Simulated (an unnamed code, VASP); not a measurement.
# Cross-check of SiRu between VASP and the unnamed code

Wanted: the spread between two codes on one cell, functional and k mesh. The cell is taken from a series of runs on this material, whose earlier steps may have relaxed, scaled, displaced or heated it; both programs get it as it stands.

Program: the unnamed code. Level of theory: plane waves, with VASP 6.6.1 beside it; r2SCAN with rVV10. Results are calculated unless marked as measured.

**1. Set-up**

Symmetry: P2_13, No. 198, cubic system. The conventional cell has a = 4.709 Å, b = 4.709 Å, c = 4.709 Å, α = 90.00°, β = 90.00°, γ = 90.00°. Si has 7 Ru at 2.38 to 2.70 Å nearest. Ru has 7 Si at 2.38 to 2.70 Å nearest. Farther neighbours are not listed.

**2. VASP: relaxation of cell and atoms, r2SCAN with rVV10**

The relaxed volume is the usual yardstick between codes: in a stiff, nearly cubic crystal its relative difference is about their pressure difference at one cell divided by the bulk modulus.

Lines of VASP's logs that name or quote its potential files are left out.

The input, INCAR:

```
SYSTEM = SiRu
PREC = Accurate
ENCUT = 550
EDIFF = 1E-07
NELM = 120
ISMEAR = 0
SIGMA = 0.01
LREAL = .FALSE.
ALGO = Normal
METAGGA = R2SCAN
LUSE_VDW = .TRUE.
IVDW_NL = 2
BPARAM = 11.95
CPARAM = 0.0093
LASPH = .TRUE.
NBANDS = 44
LORBIT = 11
LWAVE = .FALSE.
LCHARG = .FALSE.
ISIF = 3
IBRION = 2
NSW = 80
EDIFFG = -0.005
GGA_COMPAT = .FALSE.
NELMIN = 4
EFERMI = MIDGAP
LMIXTAU = .TRUE.
KPAR = 2
```

The input, POSCAR:

```
SiRu
1.0
    4.7085950000      0.0000000000      0.0000000000
    0.0000000000      4.7085950000      0.0000000000
    0.0000000000      0.0000000000      4.7085950000
Si Ru
4 4
Direct
    0.1624223362      0.3375777700      0.6624222300
    0.3375777700      0.6624222300      0.1624223362
    0.6624222300      0.1624223362      0.3375777700
    0.8375778762      0.8375778762      0.8375778762
    0.8705945192      0.6294055870      0.3705946254
    0.6294055870      0.3705946254      0.8705945192
    0.3705946254      0.8705945192      0.6294055870
    0.1294054808      0.1294054808      0.1294054808
```

The input, KPOINTS:

```
Automatic mesh
0
Gamma
6 6 6
0 0 0
```

Potentials, in the order of the species: Si and Ru_pv (PBE family, release 64).

Run with:

```
mpirun -np 2 vasp_std
```

Numbers of over 12 decimals in the logs are rounded to 6 here.

The log of the run:

```text
[banner, memory and clock lines left out]
running    2 mpi-ranks, on    1 nodes
 distrk:  each k-point on    1 cores,    2 groups
 distr:  one band on    1 cores,    1 groups

 POSCAR found type information on POSCAR SiRu
 POSCAR found :  2 types and       8 ions
|                                                                             |
|               ----> ADVICE to this user running VASP <----                  |
|                                                                             |
|     You have switched on vdW-DFT.                                           |
|     This routine was written and supplied by Jiri Klimes. We recommend      |
|     that you carefully read and cite the following publications:            |
|       J. Klimes, D.R. Bowler, A. Michelides                                 |
|          J. Phys.: Cond Matt. 22 022201 (2010)                              |
|       J. Klimes, D.R. Bowler, A. Michelides                                 |
|          Phys. Rev. B. 83, 195131 (2011)                                    |
|     and references therein.                                                 |
|                                                                             |

|                                                                             |
|               ----> ADVICE to this user running VASP <----                  |
|                                                                             |
|     You enforced a specific xc type in the INCAR file but a different       |
|     [... a line on the potential file left out ...]
|     I HOPE YOU KNOW WHAT YOU ARE DOING!                                     |
|                                                                             |

 LDA part: xc-table for (None), standard interpolation
 POSCAR, INCAR and KPOINTS ok, starting setup
 FFT: planning ... GRIDC
 FFT: planning ... GRID_SOFT
 FFT: planning ... GRID
 WAVECAR not read
 entering main loop
       N       E                     dE             d eps       ncg     rms          rms(c)
Total rVV10 correction in eV:      1.2341416    80.0435070
Total rVV10 correction in eV:      1.2341416    80.0435070
DAV:   1     0.690107902439E+03    0.69011E+03   -0.43280E+04  2128   0.180E+03
DAV:   2    -0.125376540928E+03   -0.81548E+03   -0.79634E+03  2168   0.512E+02
DAV:   3    -0.162765169093E+03   -0.37389E+02   -0.36713E+02  2600   0.996E+01
DAV:   4    -0.163515863029E+03   -0.75069E+00   -0.74837E+00  2512   0.128E+01
DAV:   5    -0.163532806215E+03   -0.16943E-01   -0.16938E-01  2924   0.193E+00    0.396E+01
Total rVV10 correction in eV:      1.1630162    80.0435082
Total rVV10 correction in eV:      1.1630162    80.0435082
DAV:   6    -0.143420627752E+03    0.20112E+02   -0.35569E+01  2332   0.419E+01    0.745E+00
Total rVV10 correction in eV:      1.1740662    80.0435083
Total rVV10 correction in eV:      1.1740662    80.0435083
DAV:   7    -0.140318245868E+03    0.31024E+01   -0.50399E+00  2344   0.145E+01    0.698E+00
Total rVV10 correction in eV:      1.1647189    80.0435083
Total rVV10 correction in eV:      1.1647189    80.0435083
DAV:   8    -0.140816558328E+03   -0.49831E+00   -0.69011E-01  2268   0.434E+00    0.269E+00
Total rVV10 correction in eV:      1.1582280    80.0435083
Total rVV10 correction in eV:      1.1582280    80.0435083
DAV:   9    -0.140839519380E+03   -0.22961E-01   -0.20331E-01  2368   0.240E+00    0.357E-01
Total rVV10 correction in eV:      1.1581378    80.0435083
Total rVV10 correction in eV:      1.1581378    80.0435083
DAV:  10    -0.140865816123E+03   -0.26297E-01   -0.54371E-02  2280   0.127E+00    0.229E-01
Total rVV10 correction in eV:      1.1578407    80.0435083
Total rVV10 correction in eV:      1.1578407    80.0435083
DAV:  11    -0.140872200903E+03   -0.63848E-02   -0.10937E-02  2272   0.629E-01    0.897E-02
Total rVV10 correction in eV:      1.1578185    80.0435083
Total rVV10 correction in eV:      1.1578185    80.0435083
DAV:  12    -0.140873052838E+03   -0.85193E-03   -0.17712E-03  2292   0.276E-01    0.559E-02
Total rVV10 correction in eV:      1.1578042    80.0435083
Total rVV10 correction in eV:      1.1578042    80.0435083
DAV:  13    -0.140873187247E+03   -0.13441E-03   -0.68583E-04  2348   0.156E-01    0.210E-02
Total rVV10 correction in eV:      1.1578162    80.0435083
Total rVV10 correction in eV:      1.1578162    80.0435083
DAV:  14    -0.140873172725E+03    0.14523E-04   -0.28199E-04  2244   0.104E-01    0.812E-03
Total rVV10 correction in eV:      1.1578194    80.0435083
Total rVV10 correction in eV:      1.1578194    80.0435083
DAV:  15    -0.140873160468E+03    0.12257E-04   -0.15605E-05  2692   0.278E-02    0.861E-03
[...]
DAV:   5    -0.140874650573E+03   -0.16790E-03   -0.17161E-03  2312   0.268E-01    0.691E-02
Total rVV10 correction in eV:      1.1544492    80.0435082
Total rVV10 correction in eV:      1.1544492    80.0435082
DAV:   6    -0.140874381952E+03    0.26862E-03   -0.87603E-04  2292   0.171E-01    0.299E-02
Total rVV10 correction in eV:      1.1543451    80.0435082
Total rVV10 correction in eV:      1.1543451    80.0435082
DAV:   7    -0.140874792080E+03   -0.41013E-03   -0.37597E-04  2212   0.120E-01    0.739E-03
Total rVV10 correction in eV:      1.1543622    80.0435082
Total rVV10 correction in eV:      1.1543622    80.0435082
DAV:   8    -0.140874815263E+03   -0.23184E-04   -0.35758E-05  2252   0.385E-02    0.490E-03
Total rVV10 correction in eV:      1.1543587    80.0435082
Total rVV10 correction in eV:      1.1543587    80.0435082
DAV:   9    -0.140874824418E+03   -0.91543E-05   -0.68506E-06  2404   0.179E-02    0.286E-03
Total rVV10 correction in eV:      1.1543478    80.0435082
Total rVV10 correction in eV:      1.1543478    80.0435082
DAV:  10    -0.140874825342E+03   -0.92434E-06   -0.10007E-06  2172   0.566E-03    0.117E-03
Total rVV10 correction in eV:      1.1543529    80.0435082
Total rVV10 correction in eV:      1.1543529    80.0435082
DAV:  11    -0.140874825250E+03    0.92574E-07   -0.38915E-07  1996   0.334E-03
Total rVV10 correction in eV:      1.1543508    80.0435082
Total rVV10 correction in eV:      1.1543508    80.0435082
Total rVV10 correction in eV:      1.1543524    80.0435082
Total rVV10 correction in eV:      1.1543524    80.0435082
   3 F= -.14087483E+03 E0= -.14087483E+03  d E =-.167148E-02
[...]
4 F= -.14087524E+03 E0= -.14087524E+03  d E =-.417474E-03
[...]
5 F= -.14087551E+03 E0= -.14087551E+03  d E =-.681757E-03
[...]
6 F= -.14087551E+03 E0= -.14087551E+03  d E =-.681279E-03
 curvature:  -1.24 expect dE=-0.119E-04 dE for cont linesearch -0.928E-07
 ZBRENT: bracketing found
 ZBRENT: accuracy reached
 trial: gam= 0.02103 g(F)=  0.920E-05 g(S)=  0.419E-06 ort =-0.691E-05 (trialstep = 0.117E+01)
 search vector abs. value=  0.961E-05
 bond charge predicted
       N       E                     dE             d eps       ncg     rms          rms(c)
Total rVV10 correction in eV:      1.1530313    80.0435086
Total rVV10 correction in eV:      1.1530313    80.0435086
DAV:   1    -0.140875508195E+03   -0.15839E-05   -0.16721E-03  2364   0.451E-01    0.262E-02
Total rVV10 correction in eV:      1.1531097    80.0435086
Total rVV10 correction in eV:      1.1531097    80.0435086
DAV:   2    -0.140875511726E+03   -0.35316E-05   -0.14585E-04  2184   0.840E-02    0.569E-03
Total rVV10 correction in eV:      1.1531001    80.0435086
Total rVV10 correction in eV:      1.1531001    80.0435086
DAV:   3    -0.140875511423E+03    0.30324E-06   -0.31928E-06  2408   0.106E-02    0.346E-03
Total rVV10 correction in eV:      1.1530963    80.0435086
Total rVV10 correction in eV:      1.1530963    80.0435086
DAV:   4    -0.140875511315E+03    0.10854E-06   -0.82601E-07  2160   0.459E-03    0.103E-03
Total rVV10 correction in eV:      1.1530965    80.0435086
Total rVV10 correction in eV:      1.1530965    80.0435086
DAV:   5    -0.140875511288E+03    0.26797E-07   -0.17907E-07  1212   0.317E-03
Total rVV10 correction in eV:      1.1530937    80.0435086
Total rVV10 correction in eV:      1.1530937    80.0435086
Total rVV10 correction in eV:      1.1530948    80.0435086
Total rVV10 correction in eV:      1.1530948    80.0435086
   7 F= -.14087551E+03 E0= -.14087551E+03  d E =-.475930E-05
 trial-energy change:   -0.000005  1 .order   -0.000005   -0.000011    0.000002
 step:   1.0159(harm=  1.0159)  dis= 0.00017  next Energy=  -140.875511 (dE=-0.481E-05)
 reached required accuracy - stopping structural energy minimisation
```

From OUTCAR (step 2):

```text
ion  position               nearest neighbor table
   1  0.162  0.338  0.662-   5 2.38   7 2.41   6 2.41   8 2.41   7 2.70   8 2.70   6 2.70   2 2.93
                             3 2.93   4 2.93   3 2.93   2 2.93   4 2.93
   2  0.338  0.662  0.162-   6 2.38   5 2.41   7 2.41   8 2.41   5 2.70   8 2.70   7 2.70   1 2.93
                             3 2.93   4 2.93   3 2.93   1 2.93   4 2.93
   3  0.662  0.162  0.338-   7 2.38   6 2.41   5 2.41   8 2.41   6 2.70   8 2.70   5 2.70   1 2.93
                             2 2.93   4 2.93   1 2.93   2 2.93   4 2.93
   4  0.838  0.838  0.838-   8 2.38   6 2.41   7 2.41   5 2.41   6 2.70   5 2.70   7 2.70   2 2.93
                             3 2.93   1 2.93   3 2.93   1 2.93   2 2.93
   5  0.871  0.629  0.371-   1 2.38   4 2.41   2 2.41   3 2.41   2 2.70   4 2.70   3 2.70   6 2.88
                             7 2.88   8 2.88   6 2.88   7 2.88   8 2.88
   6  0.629  0.371  0.871-   2 2.38   4 2.41   3 2.41   1 2.41   3 2.70   4 2.70   1 2.70   5 2.88
                             7 2.88   8 2.88   5 2.88   7 2.88   8 2.88
   7  0.371  0.871  0.629-   3 2.38   4 2.41   1 2.41   2 2.41   1 2.70   4 2.70   2 2.70   5 2.88
                             6 2.88   8 2.88   6 2.88   5 2.88   8 2.88
   8  0.129  0.129  0.129-   4 2.38   2 2.41   3 2.41   1 2.41   2 2.70   1 2.70   3 2.70   5 2.88
                             6 2.88   7 2.88   7 2.88   5 2.88   6 2.88

  LATTYP: Found a simple cubic cell.
 ALAT       =     4.7085950000

 Subroutine GETGRP returns: Found 12 space group operations
 (whereof  3 operations were pure point group operations)

The static configuration has the point symmetry C_3 .
 The point group associated with its full space group is T   .

 Found     24 irreducible k-points:

   k-points           NKPTS =     24   k-points in BZ     NKDIM =     24   number of bands    NBANDS=     44

   dimension x,y,z NGX =    36 NGY =   36 NGZ =   36
   dimension x,y,z NGXF=    72 NGYF=   72 NGZF=   72

   ENCUT  =  550.0 eV  40.42 Ry    6.36 a.u.   9.00  9.00  9.00*2*pi/ulx,y,z

   NELECT =      72.0000    total number of electrons

 k-points in reciprocal lattice and weights: Automatic mesh
   0.00000000  0.00000000  0.00000000       0.005
   0.16666667  0.00000000  0.00000000       0.028
   0.33333333  0.00000000  0.00000000       0.028
   0.50000000  0.00000000  0.00000000       0.014
   0.16666667  0.16666667  0.00000000       0.056
   0.33333333  0.16666667  0.00000000       0.056
  -0.16666667  0.33333333  0.00000000       0.056
   0.50000000  0.16666667  0.00000000       0.028
  -0.16666667  0.50000000  0.00000000       0.028
[...]
0.50000000  0.50000000  0.33333333       0.028
   0.50000000  0.50000000  0.50000000       0.005

 average (electrostatic) potential at core
       1 -80.3654       2 -80.3654       3 -80.3654       4 -80.3654       5 -72.4482
       6 -72.4482       7 -72.4482       8 -72.4482

 E-fermi :  12.4161

 k-point     1 :       0.0000    0.0000    0.0000
  band No.  band energies     occupation
    ...
     32      11.7429      2.00000
     33      11.7429      2.00000
     34      11.7429      2.00000
     35      11.9218      2.00000
     36      11.9218      2.00000
     37      13.4625      0.00000
     38      13.4625      0.00000
     39      13.4625      0.00000
     40      15.7265      0.00000
     41      15.7265      0.00000
    ...

 k-point     2 :       0.1667    0.0000    0.0000
  band No.  band energies     occupation
    ...
     32      11.2877      2.00000
     33      11.3465      2.00000
     34      11.8054      2.00000
     35      11.9168      2.00000
     36      12.2407      2.00000
     37      13.0161      0.00000
     38      13.3251      0.00000
     39      14.0056      0.00000
     40      15.3971      0.00000
     41      15.6305      0.00000
    ...

 k-point     3 :       0.3333    0.0000    0.0000
  band No.  band energies     occupation
    ...
     32      10.4983      2.00000
     33      11.1846      2.00000
     34      11.5462      2.00000
     35      11.9699      2.00000
     36      12.2374      2.00000
     37      12.7123      0.00000
     38      12.9798      0.00000
     39      14.4999      0.00000
     40      15.2004      0.00000
     41      15.3024      0.00000
    ...

  Total       -0.0102192     -0.0102192     -0.0102192      0.0000000      0.0000000     -0.0000000
  in kB       -0.1577032     -0.1577032     -0.1577032      0.0000000      0.0000000     -0.0000000
  external PRESSURE =      -0.1577032 kB  Pullay stress =       0.0000000 kB

  energy-cutoff  :      550.00
  volume of cell :      103.82
      direct lattice vectors                 reciprocal lattice vectors
     4.699972309  0.000000000  0.000000000     0.212767211  0.000000000  0.000000000
    -0.000000000  4.699972309  0.000000000    -0.000000000  0.212767211 -0.000000000
    -0.000000000  0.000000000  4.699972309    -0.000000000 -0.000000000  0.212767211

 POSITION                                       TOTAL-FORCE (eV/Angst)
 -----------------------------------------------------------------------------------
      0.76183      1.58816      3.11182         0.000301     -0.000301      0.000301
      1.58816      3.11182      0.76183        -0.000301      0.000301      0.000301
      3.11182      0.76183      1.58816         0.000301      0.000301     -0.000301
      3.93814      3.93814      3.93814        -0.000301     -0.000301     -0.000301
      4.08811      2.96185      1.73812         0.000952     -0.000952      0.000952
      2.96185      1.73812      4.08811        -0.000952      0.000952      0.000952
      1.73812      4.08811      2.96185         0.000952      0.000952     -0.000952
      0.61186      0.61186      0.61186        -0.000952     -0.000952     -0.000952
 -----------------------------------------------------------------------------------
    total drift:                                0.000232      0.000272      0.000728

  FREE ENERGIE OF THE ION-ELECTRON SYSTEM (eV)
  ---------------------------------------------------
  free  energy   TOTEN  =      -140.8755112878 eV

  energy  without entropy=     -140.8755112878  energy(sigma->0) =     -140.87551129

 reached required accuracy - stopping structural energy minimisation

 total charge
# of ion       s       p       d       tot
------------------------------------------
    1        0.727   0.879   0.000   1.606
    2        0.727   0.879   0.000   1.606
    3        0.727   0.879   0.000   1.606
    4        0.727   0.879   0.000   1.606
    5        0.339   6.336   6.188  12.863
    6        0.339   6.336   6.188  12.863
    7        0.339   6.336   6.188  12.863
    8        0.339   6.336   6.188  12.863
--------------------------------------------------
tot          4.267  28.858  24.751  57.875

[... 3 further parts left out ...]
```

The run keeps the 12 symmetry operations of its start, so it cannot find a distortion of lower symmetry.

(Continued in part 2 of 2.)

[Lines on the potential files, build, host, timing and source positions are cut from VASP's logs without a mark.]

[Logs are printed without paths, hosts, clocks, repeated set-up lines and the standing remarks that a program may print on its own settings, such as how far it seeks lower states.]

[Hosts, paths, dates, database ids (printed as entryN), source tags and the programs' standing remarks are cut or masked in the printed files.]

[VASP runs that did not converge can be left out without a line of their own.]
